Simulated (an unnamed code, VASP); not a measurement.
## PbO (Litharge): VASP beside the unnamed code

Wanted: the spread between two codes on one cell, functional and k mesh. The cell is taken from a series of runs on this material, whose earlier steps may have relaxed, scaled, displaced or heated it; both programs get it as it stands.

Method: plane waves, with VASP 6.6.1 beside it; HSE06 with D3(BJ), in the unnamed code.

## (1) Set-up

Symmetry: P4/nmm, No. 129, tetragonal system. The conventional cell has a = 3.990 Å, b = 3.990 Å, c = 5.010 Å, α = 90.00°, β = 90.00°, γ = 90.00°. Pb has 4 O at 2.33 Å nearest. O has 4 Pb at 2.33 Å nearest. Farther neighbours and most contacts between anions are not listed.

Coordinates:

```xyz
4
Lattice="3.9900 0.0000 0.0000 0.0000 3.9900 0.0000 0.0000 0.0000 5.0100" Properties=species:S:1:pos:R:3 pbc="T T T"
Pb    0.0000    1.9950    1.2024
Pb    1.9950    0.0000    3.8076
O     0.0000    0.0000    0.0000
O     1.9950    1.9950    0.0000
```

## (2) VASP: single point, HSE06 with D3(BJ)

A single point takes one fixed geometry, so differences don't come from the geometry; what else differs is listed under the comparison.

Lines of VASP's logs that name or quote its potential files are left out.

The run reads the wave functions of an earlier VASP run, which isn't shown here.

Input file INCAR:

```
SYSTEM = PbO
PREC = Accurate
ENCUT = 520
EDIFF = 1E-06
NELM = 100
ISMEAR = 0
SIGMA = 0.01
LREAL = .FALSE.
ALGO = Normal
LHFCALC = .TRUE.
AEXX = 0.25
GGA = PE
HFSCREEN = 0.208
IVDW = 12
VDW_S6 = 1
VDW_S8 = 2.31
VDW_A1 = 0.383
VDW_A2 = 5.685
LASPH = .TRUE.
NBANDS = 26
PRECFOCK = Fast
LORBIT = 11
LWAVE = .FALSE.
LCHARG = .FALSE.
KPAR = 4
NCORE = 2
ISIF = 2
```

Input file POSCAR:

```
PbO
1.0
    3.9900000000      0.0000000000      0.0000000000
    0.0000000000      3.9900000000      0.0000000000
    0.0000000000      0.0000000000      5.0100000000
Pb O
2 2
Direct
    0.0000000000      0.5000000000      0.2400000000
    0.5000000000      0.0000000000      0.7600000000
    0.0000000000      0.0000000000      0.0000000000
    0.5000000000      0.5000000000      0.0000000000
```

Input file KPOINTS:

```
Automatic mesh
0
Gamma
4 4 3
0 0 0
```

PAW data sets: Pb_d and O (PBE family, release 64).

Command:

```sh
mpirun -np 8 vasp_std
```

Numbers of over 12 decimals in the logs are rounded to 6 here.

Output:

```text
[banner, memory and clock lines left out]
running    8 mpi-ranks, on    1 nodes
 distrk:  each k-point on    2 cores,    4 groups
 distr:  one band on    2 cores,    1 groups

 POSCAR found type information on POSCAR PbO
 POSCAR found :  2 types and       4 ions
 LDA part: xc-table for (Slater+PW92), standard interpolation
 found WAVECAR, reading the header
 POSCAR, INCAR and KPOINTS ok, starting setup
 FFT: planning ... GRIDC
 FFT: planning ... GRID_SOFT
 FFT: planning ... GRID
 reading WAVECAR
 the WAVECAR file was read successfully
 initial charge from wavefunction
 entering main loop
       N       E                     dE             d eps       ncg     rms          rms(c)
DAV:   1    -0.264452690561E+02   -0.26445E+02   -0.10130E+00   790   0.108E+01    0.883E-01
DAV:   2    -0.264499158563E+02   -0.46468E-02   -0.12743E-01   794   0.223E+00    0.521E-01
DAV:   3    -0.264493674186E+02    0.54844E-03   -0.22600E-02   960   0.101E+00    0.379E-01
DAV:   4    -0.264483150324E+02    0.10524E-02   -0.13095E-03   898   0.488E-01    0.202E-01
DAV:   5    -0.264480540658E+02    0.26097E-03   -0.10414E-03   846   0.249E-01    0.945E-02
DAV:   6    -0.264479734207E+02    0.80645E-04   -0.73582E-05   800   0.101E-01    0.563E-02
DAV:   7    -0.264479563256E+02    0.17095E-04   -0.48328E-05   862   0.609E-02    0.356E-02
DAV:   8    -0.264479552733E+02    0.10522E-05   -0.10222E-05   722   0.259E-02    0.213E-02
DAV:   9    -0.264479558358E+02   -0.56248E-06   -0.37664E-06   640   0.162E-02
   1 F= -.27720440E+02 E0= -.27720440E+02  d E =-.151805E-11
```

From OUTCAR (step 2):

```text
ion  position               nearest neighbor table
   1  0.000  0.500  0.240-   3 2.33   4 2.33   3 2.33   4 2.33   2 3.71   2 3.71   2 3.71   2 3.71
                             2 3.84   2 3.84   2 3.84   2 3.84
   2  0.500  0.000  0.760-   3 2.33   4 2.33   4 2.33   3 2.33   1 3.71   1 3.71   1 3.71   1 3.71
                             1 3.84   1 3.84   1 3.84   1 3.84
   3  0.000  0.000  0.000-   1 2.33   2 2.33   1 2.33   2 2.33
   4  0.500  0.500  0.000-   1 2.33   2 2.33   2 2.33   1 2.33

  LATTYP: Found a simple tetragonal cell.
 ALAT       =     3.9900000000
 C/A-ratio  =     1.2556390977

 Subroutine GETGRP returns: Found 16 space group operations
 (whereof  8 operations were pure point group operations)

The static configuration has the point symmetry D_2d.
 The point group associated with its full space group is D_4h.

 Found     12 irreducible k-points:

   k-points           NKPTS =     12   k-points in BZ     NKDIM =     48   number of bands    NBANDS=     26

   dimension x,y,z NGX =    30 NGY =   30 NGZ =   40
   dimension x,y,z NGXF=    60 NGYF=   60 NGZF=   80

   ENCUT  =  520.0 eV  38.22 Ry    6.18 a.u.   7.42  7.42  9.32*2*pi/ulx,y,z

   NELECT =      40.0000    total number of electrons

 k-points in reciprocal lattice and weights: Automatic mesh
   0.00000000  0.00000000  0.00000000       0.021
   0.25000000  0.00000000  0.00000000       0.083
   0.50000000  0.00000000  0.00000000       0.042
   0.25000000  0.25000000  0.00000000       0.083
   0.50000000  0.25000000  0.00000000       0.083
   0.50000000  0.50000000  0.00000000       0.021
   0.00000000  0.00000000  0.33333333       0.042
   0.25000000  0.00000000  0.33333333       0.167
   0.50000000  0.00000000  0.33333333       0.083
   0.25000000  0.25000000  0.33333333       0.167
   0.50000000  0.25000000  0.33333333       0.167
   0.50000000  0.50000000  0.33333333       0.042

  exchange ACFDT corr.  =         0.00000000  see jH, gK, PRB 81, 115126

 average (electrostatic) potential at core
       1 -85.5712       2 -85.5712       3 -63.0581       4 -63.0581

 E-fermi :   4.6090

 k-point     1 :       0.0000    0.0000    0.0000
  band No.  band energies     occupation
    ...
     16      -0.2810      2.00000
     17       2.4071      2.00000
     18       2.5013      2.00000
     19       2.5013      2.00000
     20       4.5664      2.00000
     21       7.8401      0.00000
     22      11.0694      0.00000
     23      11.0694      0.00000
     24      11.1251      0.00000
     25      12.2742      0.00000
    ...

 k-point     2 :       0.2500    0.0000    0.0000
  band No.  band energies     occupation
    ...
     16       0.1025      2.00000
     17       1.6474      2.00000
     18       2.0637      2.00000
     19       2.2180      2.00000
     20       4.2779      2.00000
     21       8.9403      0.00000
     22       9.0347      0.00000
     23      11.1173      0.00000
     24      11.4288      0.00000
     25      12.0957      0.00000
    ...

 k-point     3 :       0.5000    0.0000    0.0000
  band No.  band energies     occupation
    ...
     16       0.8761      2.00000
     17       1.0562      2.00000
     18       1.0562      2.00000
     19       2.6612      2.00000
     20       2.6612      2.00000
     21       8.7927      0.00000
     22       8.7927      0.00000
     23      12.2675      0.00000
     24      12.2675      0.00000
     25      12.3600      0.00000
    ...

 Edisp (eV)   -1.27248

  Total      -1.61211    -1.61211    -1.68970     0.00000    -0.00000     0.00000
  in kB     -32.38335   -32.38335   -33.94201     0.00000    -0.00000     0.00000
  external pressure =      -32.90 kB  Pullay stress =        0.00 kB

  energy-cutoff  :      520.00
  volume of cell :       79.76
      direct lattice vectors                 reciprocal lattice vectors
     3.990000000  0.000000000  0.000000000     0.250626566  0.000000000  0.000000000
     0.000000000  3.990000000  0.000000000     0.000000000  0.250626566  0.000000000
     0.000000000  0.000000000  5.010000000     0.000000000  0.000000000  0.199600798

 POSITION                                       TOTAL-FORCE (eV/Angst)
 -----------------------------------------------------------------------------------
      0.00000      1.99500      1.20240         0.000000      0.000000     -0.575628
      1.99500      0.00000      3.80760        -0.000000      0.000000      0.575628
      0.00000      0.00000      0.00000         0.000000      0.000000      0.000000
      1.99500      1.99500      0.00000         0.000000      0.000000      0.000000
 -----------------------------------------------------------------------------------
    total drift:                                0.000005      0.000001      0.000000

  FREE ENERGIE OF THE ION-ELECTRON SYSTEM (eV)
  ---------------------------------------------------
  free  energy   TOTEN  =       -27.7204400044 eV

  energy  without entropy=      -27.7204400044  energy(sigma->0) =      -27.72044000

 total charge
# of ion       s       p       d       tot
------------------------------------------
    1        1.388   0.597   9.882  11.867
    2        1.388   0.597   9.882  11.867
    3        1.579   3.422   0.000   5.001
    4        1.579   3.422   0.000   5.001
--------------------------------------------------
tot          5.934   8.038  19.764  33.736

[... 3 further parts left out ...]
```

The run ends at a pressure of -3.29 GPa, with forces up to 0.58 eV/Å.

## (3) the unnamed code: single point, HSE06 with D3(BJ)

Unnamed-code runs on PAW files that the input asks for by source.

The same cell, functional and mesh now go to the unnamed code, which takes its cutoff from its data sets.

Input file input.yaml:

```yaml
crystal:
  lattice:
    - [3.99, 0.0, 0.0]
    - [0.0, 3.99, 0.0]
    - [0.0, 0.0, 5.01]
  atoms:
    - { symbol: Pb, position: [0.0, 0.5, 0.24] }
    - { symbol: Pb, position: [0.5, 0.0, 0.76] }
    - { symbol: O, position: [0.0, 0.0, 0.0] }
    - { symbol: O, position: [0.5, 0.5, 0.0] }
kpoints:
  mp_grid: { grid: [4, 4, 3] }
hamiltonian:
  xc: hse06
  pseudopotentials: { kind: paw, source: dft }
  dispersion: d3bj
scf:
  occupations: { method: fixed }
  n_extra_bands: 5
  lower_state_search: "off"
  convergence: { dr2_threshold: 1.0e-09 }
output:
  eigenvalues: true
```

Command:

```sh
dft run input.yaml --threads 16 --pin off --max-ram 73728MiB --backend cpu --events-out ev --progress --plain --runs-dir out
```

Output:

```text
scf.n_extra_bands = 5 over 28 filled bands (N_el = 56.0): the run solves 33 bands
Engine: dft, aarch64-unknown-linux-gnu
Pseudopotentials: kind: paw
Pseudopotential: Pb, paw, valence charge 22, recommended cutoff 580 eV (normal), Pb.paw
Pseudopotential: O, paw, valence charge 6, recommended cutoff 930 eV (normal), O.paw
Functional definition: HSE06
  parameter a = 0.25
  parameter omega = 0.11/bohr
  exchange = pbe_x - a*pbe_x_sr(omega) + a*exact_x_sr(omega)
  correlation = pbe_c
davidson cushion auto → on  (no smearing: the cushion is to keep the highest requested band from converging to the state above it; pin scf.eigensolver.cushion to override)
Crystal: 4 atoms, lattice volume = 79.760 Å³
Basis set: ecut = 930 eV, 5105 PW (Γ)
Bands: 33, of which v1, the nominal top of the filled ones, is band 28 counted from 1 (27 counted from 0)
Symmetry: 16 space group operations
Space group: P4/nmm (ITA 129), of the structure as read, at distance tolerance 4.3e-5 Å
k-points: 12 of 48
Non-local potential: Pb, projectors of the file, l = 0: 3, l = 1: 3, l = 2: 3, l = 3: 2
Non-local potential: O, projectors of the file, l = 0: 2, l = 1: 2, l = 2: 1
PAW form: soft (Blöchl's): semilocal exchange-correlation on the pseudo side does not see the compensation charge
PAW frozen core: Pb, regenerated for the run's functional, and the local potential with it (the file was generated under x = pbe(κ = 0.804, μ = 0.219515), c = pbe(β = 0.066725))
PAW frozen core: O, regenerated for the run's functional, and the local potential with it (the file was generated under x = pbe(κ = 0.804, μ = 0.219515), c = pbe(β = 0.066725))
PAW one-centre angular grid: Pb, 590 points (default); XC on 64 Gauss nodes
PAW one-centre angular grid: O, 110 points (default); XC on 64 Gauss nodes
Initial density: superposition of atomic densities (chi_scale 0.1, normalization cell, long waves kept (reshape's long-wave potential 0.13 eV rms))
Initial wavefunctions: pseudopotential atomic-orbital guess
Functional: x = pbe(κ = 0.804, μ = 0.219515), c = pbe(β = 0.066725), warm-up for x = pbe(κ = 0.804, μ = 0.219515) + 0.25 (exact − pbe) at short range (hse, ω = 0.207870 Å⁻¹), c = pbe(β = 0.066725); HSE06 as pw.x's `hse` composes it (authors' and Libxc's form: `xc: wpbeh`)
SCF iter   1: F=—  HF=-31722.035339 eV  |F-HF|=—  |Δ(HF+E_count)|=         —  Δρ=4.28e-2  dr2=1.63e0  ethr=1.00e-1  ⟨swp⟩=3.9  Hψ=1024  notcnv=0
preconditioner: auto → none  [insulator: Δε(μ)=1.429 eV  Ē_g=16.207 eV  n_scr=28 (ndim 8)  ℏωp=26.3 eV  f_vac=0.020]
SCF iter   2: F=—  HF=-31721.768962 eV  |F-HF|=—  |Δ(HF+E_count)|=   2.66e-1  Δρ=3.38e-2  dr2=5.80e-1  ethr=2.91e-3  ⟨swp⟩=3.8  Hψ=1124  notcnv=0
SCF iter   3: F=—  HF=-31721.739826 eV  |F-HF|=—  |Δ(HF+E_count)|=   2.91e-2  Δρ=1.74e-2  dr2=3.39e-1  ethr=1.04e-3  ⟨swp⟩=3.3  Hψ=1020  notcnv=0  defer=1
iter 4 solved again at ethr=3.32e-5 eV; its pass at ethr=6.06e-4 eV (dr2=1.86e-2 eV) is discarded
SCF iter   4: F=—  HF=-31721.685216 eV  |F-HF|=—  |Δ(HF+E_count)|=   5.46e-2  Δρ=5.29e-3  dr2=1.86e-2  ethr=3.32e-5  ⟨swp⟩=2.0  Hψ=1771  notcnv=0
SCF iter   5: F=—  HF=-31721.686948 eV  |F-HF|=—  |Δ(HF+E_count)|=   1.73e-3  Δρ=8.32e-4  dr2=3.51e-4  ethr=3.32e-5  ⟨swp⟩=3.1  Hψ=942  notcnv=0
SCF iter   6: F=-31721.687224 eV  HF=-31721.687209 eV  |F-HF|=1.48e-5  |Δ(HF+E_count)|=   2.61e-4  Δρ=2.13e-4  dr2=1.49e-5  ethr=6.26e-7  ⟨swp⟩=3.2  Hψ=1096  notcnv=0
SCF 1 stopped early in 6 iterations: F = -31721.687224 eV  dr2 = 1.49e-5
  greatest PAW one-centre occupation: 1.000 electrons in one spin orbital (limit 2), on the Pb atom at site 1 (counted from 0), in its partial waves of l = 0
Initial density: handed on by an earlier stage of this run
Initial wavefunctions: those handed on with the density
Functional: x = pbe(κ = 0.804, μ = 0.219515) + 0.25 (exact − pbe) at short range (hse, ω = 0.207870 Å⁻¹), c = pbe(β = 0.066725); HSE06 as pw.x's `hse` composes it (authors' and Libxc's form: `xc: wpbeh`)
Exchange kernel: α = 0.2500, screened, ω = 0.2079 Å⁻¹, Wigner–Seitz truncation, v(0) = 1032.3794 eV·Å³, q-mesh 4×4×3, nearest image of the exchange supercell L = 15.03 Å, pair-density grid 30×30×36, without the augmentation charges, whose exchange is taken in its separable form by FFT convolution over the k-point mesh (sized by the pseudopotential files, 40×40×50 at the most), smooth part of the exact exchange by density-matrix convolution
Frozen-core exchange: fock
SCF iter   1: F=—  HF=-31726.630162 eV  |F-HF|=—  |Δ(HF+E_count)|=         —  Δρ=9.39e-3  dr2=8.33e-2  ethr=2.67e-7  ⟨swp⟩=6.8  Hψ=2141  notcnv=0
preconditioner: auto → none  [insulator: Δε(μ)=1.900 eV  Ē_g=18.030 eV  n_scr=28 (ndim 8)  ℏωp=26.3 eV  f_vac=0.110]
SCF iter   2: F=—  HF=-31726.606988 eV  |F-HF|=—  |Δ(HF+E_count)|=   2.32e-2  Δρ=2.34e-3  dr2=4.80e-3  ethr=2.67e-7  ⟨swp⟩=5.0  Hψ=1675  notcnv=0
SCF iter   3: F=—  HF=-31726.623834 eV  |F-HF|=—  |Δ(HF+E_count)|=   1.68e-2  Δρ=1.40e-3  dr2=1.04e-3  ethr=2.67e-7  ⟨swp⟩=4.1  Hψ=1579  notcnv=0
SCF iter   4: F=—  HF=-31726.623541 eV  |F-HF|=—  |Δ(HF+E_count)|=   2.93e-4  Δρ=2.07e-4  dr2=5.29e-5  ethr=2.67e-7  ⟨swp⟩=3.0  Hψ=1248  notcnv=0
SCF iter   5: F=-31726.623731 eV  HF=-31726.623742 eV  |F-HF|=1.10e-5  |Δ(HF+E_count)|=   2.02e-4  Δρ=1.38e-4  dr2=1.52e-5  ethr=5.83e-8  ⟨swp⟩=3.8  Hψ=1210  notcnv=0
SCF 2 stopped early in 5 iterations: F = -31726.623731 eV  dr2 = 1.52e-5
hybrid outer 1: dexx = +1.988e-2 eV, tail = 4.26e-5 eV
Exchange kernel: α = 0.2500, screened, ω = 0.2079 Å⁻¹, Wigner–Seitz truncation, v(0) = 1032.3794 eV·Å³, q-mesh 4×4×3, nearest image of the exchange supercell L = 15.03 Å, pair-density grid 30×30×36, without the augmentation charges, whose exchange is taken in its separable form by FFT convolution over the k-point mesh (sized by the pseudopotential files, 40×40×50 at the most), smooth part of the exact exchange by density-matrix convolution
Frozen-core exchange: fock
SCF iter   1: F=—  HF=-31726.623897 eV  |F-HF|=—  |Δ(HF+E_count)|=         —  Δρ=3.43e-5  dr2=6.36e-7  ethr=3.81e-7  ⟨swp⟩=2.3  Hψ=880  notcnv=0
preconditioner: auto → none  [insulator: Δε(μ)=1.811 eV  Ē_g=17.986 eV  n_scr=28 (ndim 8)  ℏωp=26.3 eV  f_vac=0.120]
SCF iter   2: F=—  HF=-31726.623898 eV  |F-HF|=—  |Δ(HF+E_count)|=   8.17e-7  Δρ=3.05e-5  dr2=7.13e-7  ethr=8.52e-10  ⟨swp⟩=4.2  Hψ=1307  notcnv=0
iter 3 solved again at ethr=4.74e-11 eV; its pass at ethr=8.52e-10 eV (dr2=2.66e-8 eV) is discarded
SCF iter   3: F=—  HF=-31726.623898 eV  |F-HF|=—  |Δ(HF+E_count)|=   1.44e-7  Δρ=7.46e-6  dr2=2.73e-8  ethr=4.74e-11  ⟨swp⟩=2.0  Hψ=1851  notcnv=0
SCF iter   4: F=—  HF=-31726.623898 eV  |F-HF|=—  |Δ(HF+E_count)|=   1.22e-8  Δρ=1.47e-6  dr2=1.61e-9  ethr=4.64e-11  ⟨swp⟩=3.6  Hψ=1041  notcnv=0  defer=1
SCF iter   5: F=-31726.623898 eV  HF=-31726.623898 eV  |F-HF|=8.73e-11  |Δ(HF+E_count)|=  1.89e-10  Δρ=4.32e-7  dr2=3.71e-10  ethr=2.74e-12 (applied; sched 2.42e-12)  ⟨swp⟩=3.1  Hψ=1100  notcnv=0
SCF 3 converged in 5 iterations: F = -31726.623898 eV  dr2 = 3.71e-10
hybrid outer 2: dexx = +7.449e-7 eV, tail = 2.49e-9 eV, Δε = 1.82e-3 eV (about 1.80e-5 eV left of the loop's levels)
the search or the solves at the SCF's close seem to have found levels that the self-consistency loop had missed (the run counts 1). By its estimate they hold under 1e-12 electrons; where the run keeps them, the occupations were computed again with them
hybrid SCF converged: 2 outer / 10 inner (+6 warm-up), last move |dexx| = 7.45e-7 eV, tail = 2.49e-9 eV
Stability not checked: this state was not tested for a lower state beside it, because the functional holds exact exchange (a hybrid, or Hartree-Fock), whose exchange loop this test does not read (fock_operator; see scf.lower_state_search)
Free energy (F): -31726.623898 eV
Frozen-core exchange: fock
Harris-Foulkes:  -31726.623898 eV  (|F-HF|=8.73e-11)
Internal energy: -31726.623898 eV  (E = F + TS)
E sigma→0 (E₀):  -31726.623898 eV
Fermi energy:    9.650989 eV
--- Per-component energies (eV) ---
  E_band       = -1538.650022
  E_kinetic    = 2088.498645
  E_local      = -11858.734499  (includes V_loc(G=0)·N_el)
  E_nonlocal   = 2953.863945
  E_hartree    = 3864.641730
  E_xc         = -524.996626
  E_vxc        = -641.912491  (∫ρ·V_xc dr)
  E_exx        = -219.303716  (= α·E_x^exact, valence–valence)
  E_paw        = -21242.605875  (= ΣΔE_a)
  E_vpaw       = -1371.041283  (= ΣTr[D̂ρ^β])
  E_aug_tail   = -0.000005  (compensation charges beyond the density's cutoff)
  E_ewald      = -6783.231353
  E_disp       = -1.272773  (pairwise vdW)
  E_core_change = -3.483371  (= ΣΔE_core)
  E_smearing   = -0.000000  (= −TS)
  E_closure    = -0.000000  (closes the sum)
  Σ components = -31726.623898   (vs F -31726.623898, Δ=-3.64e-12)
--- Band table (eV; the first three rows and the last of 12) ---
  k-point 0: bands = [... 24 lower, 7.4944, 7.5868, 7.5868, 9.6510, 12.9497, 16.1502, 16.1502, 16.2281, ... 1 higher]
  k-point 1: bands = [... 24 lower, 7.4600, 7.5706, 7.5706, 8.8645, 12.5467, 14.7120, 14.7120, 15.1238, ... 1 higher]
  k-point 2: bands = [... 24 lower, 6.7317, 7.1511, 7.3037, 9.3556, 14.0297, 14.1391, 16.2061, 16.5094, ... 1 higher]
  k-point 11: bands = [... 24 lower, 7.3128, 7.3128, 8.2483, 8.2483, 12.9069, 12.9069, 16.3584, 16.3584, ... 1 higher]
```

Run time: 11 s. Hardware: 16 threads of Arm Neoverse V2, shared host; peak memory 5.1 GiB.

Reading the cycles: dr2 is the Hartree energy of the density residual (eV), the measure of convergence; HF is the Harris–Foulkes estimate of the energy, which meets the free energy F at convergence.

## (4) Differences

Known differences besides the potentials themselves: exact exchange at q = 0 is treated differently, which shows on coarse meshes; VASP keeps PBE cores, the unnamed code makes them for the functional; fixed occupations in the unnamed code, narrow Gaussian smearing in VASP; the data sets hold 56 valence electrons in the unnamed code (on PAW files that the input asks for by source) and 40 in VASP; the cutoff is 930 eV in the unnamed code and 520 eV in VASP; VASP takes a coarser grid for exact exchange (PRECFOCK = Fast). Total energies have different zeros and are not compared.

Compared:

```tsv
quantity	unnamed code	VASP	difference
gap on the k mesh (eV)	1.811	1.812	-0.001
```

A gap on the mesh is an upper bound, since the band edges may lie between its points; neither run holds spin-orbit coupling, which can move the band edges of a compound of Pb.

## (5) Summary of results

| Item | Value |
| --- | --- |
| difference in gap on the k mesh (single point, HSE06 with D3(BJ)) | -0.0015 eV |

What this shows: The difference in gap on the k mesh is -0.0015 eV (single point, HSE06 with D3(BJ)), within the 0.08 eV picked in this series as the mark of a large difference. The data sets hold unlike numbers of valence electrons (56 in the unnamed code and 40 in VASP), so part of the differences may come from the potentials. How closely two codes agree says nothing of how well the functional describes the real material.

[Lines on the potential files, build, host, timing and source positions are cut from VASP's logs without a mark.]

[Logs are printed without paths, hosts, clocks, repeated set-up lines and the standing remarks that a program may print on its own settings, such as how far it seeks lower states.]

[Hosts, paths, dates, database ids (printed as entryN), source tags and the programs' standing remarks are cut or masked in the printed files.]

[VASP runs that did not converge can be left out without a line of their own.]
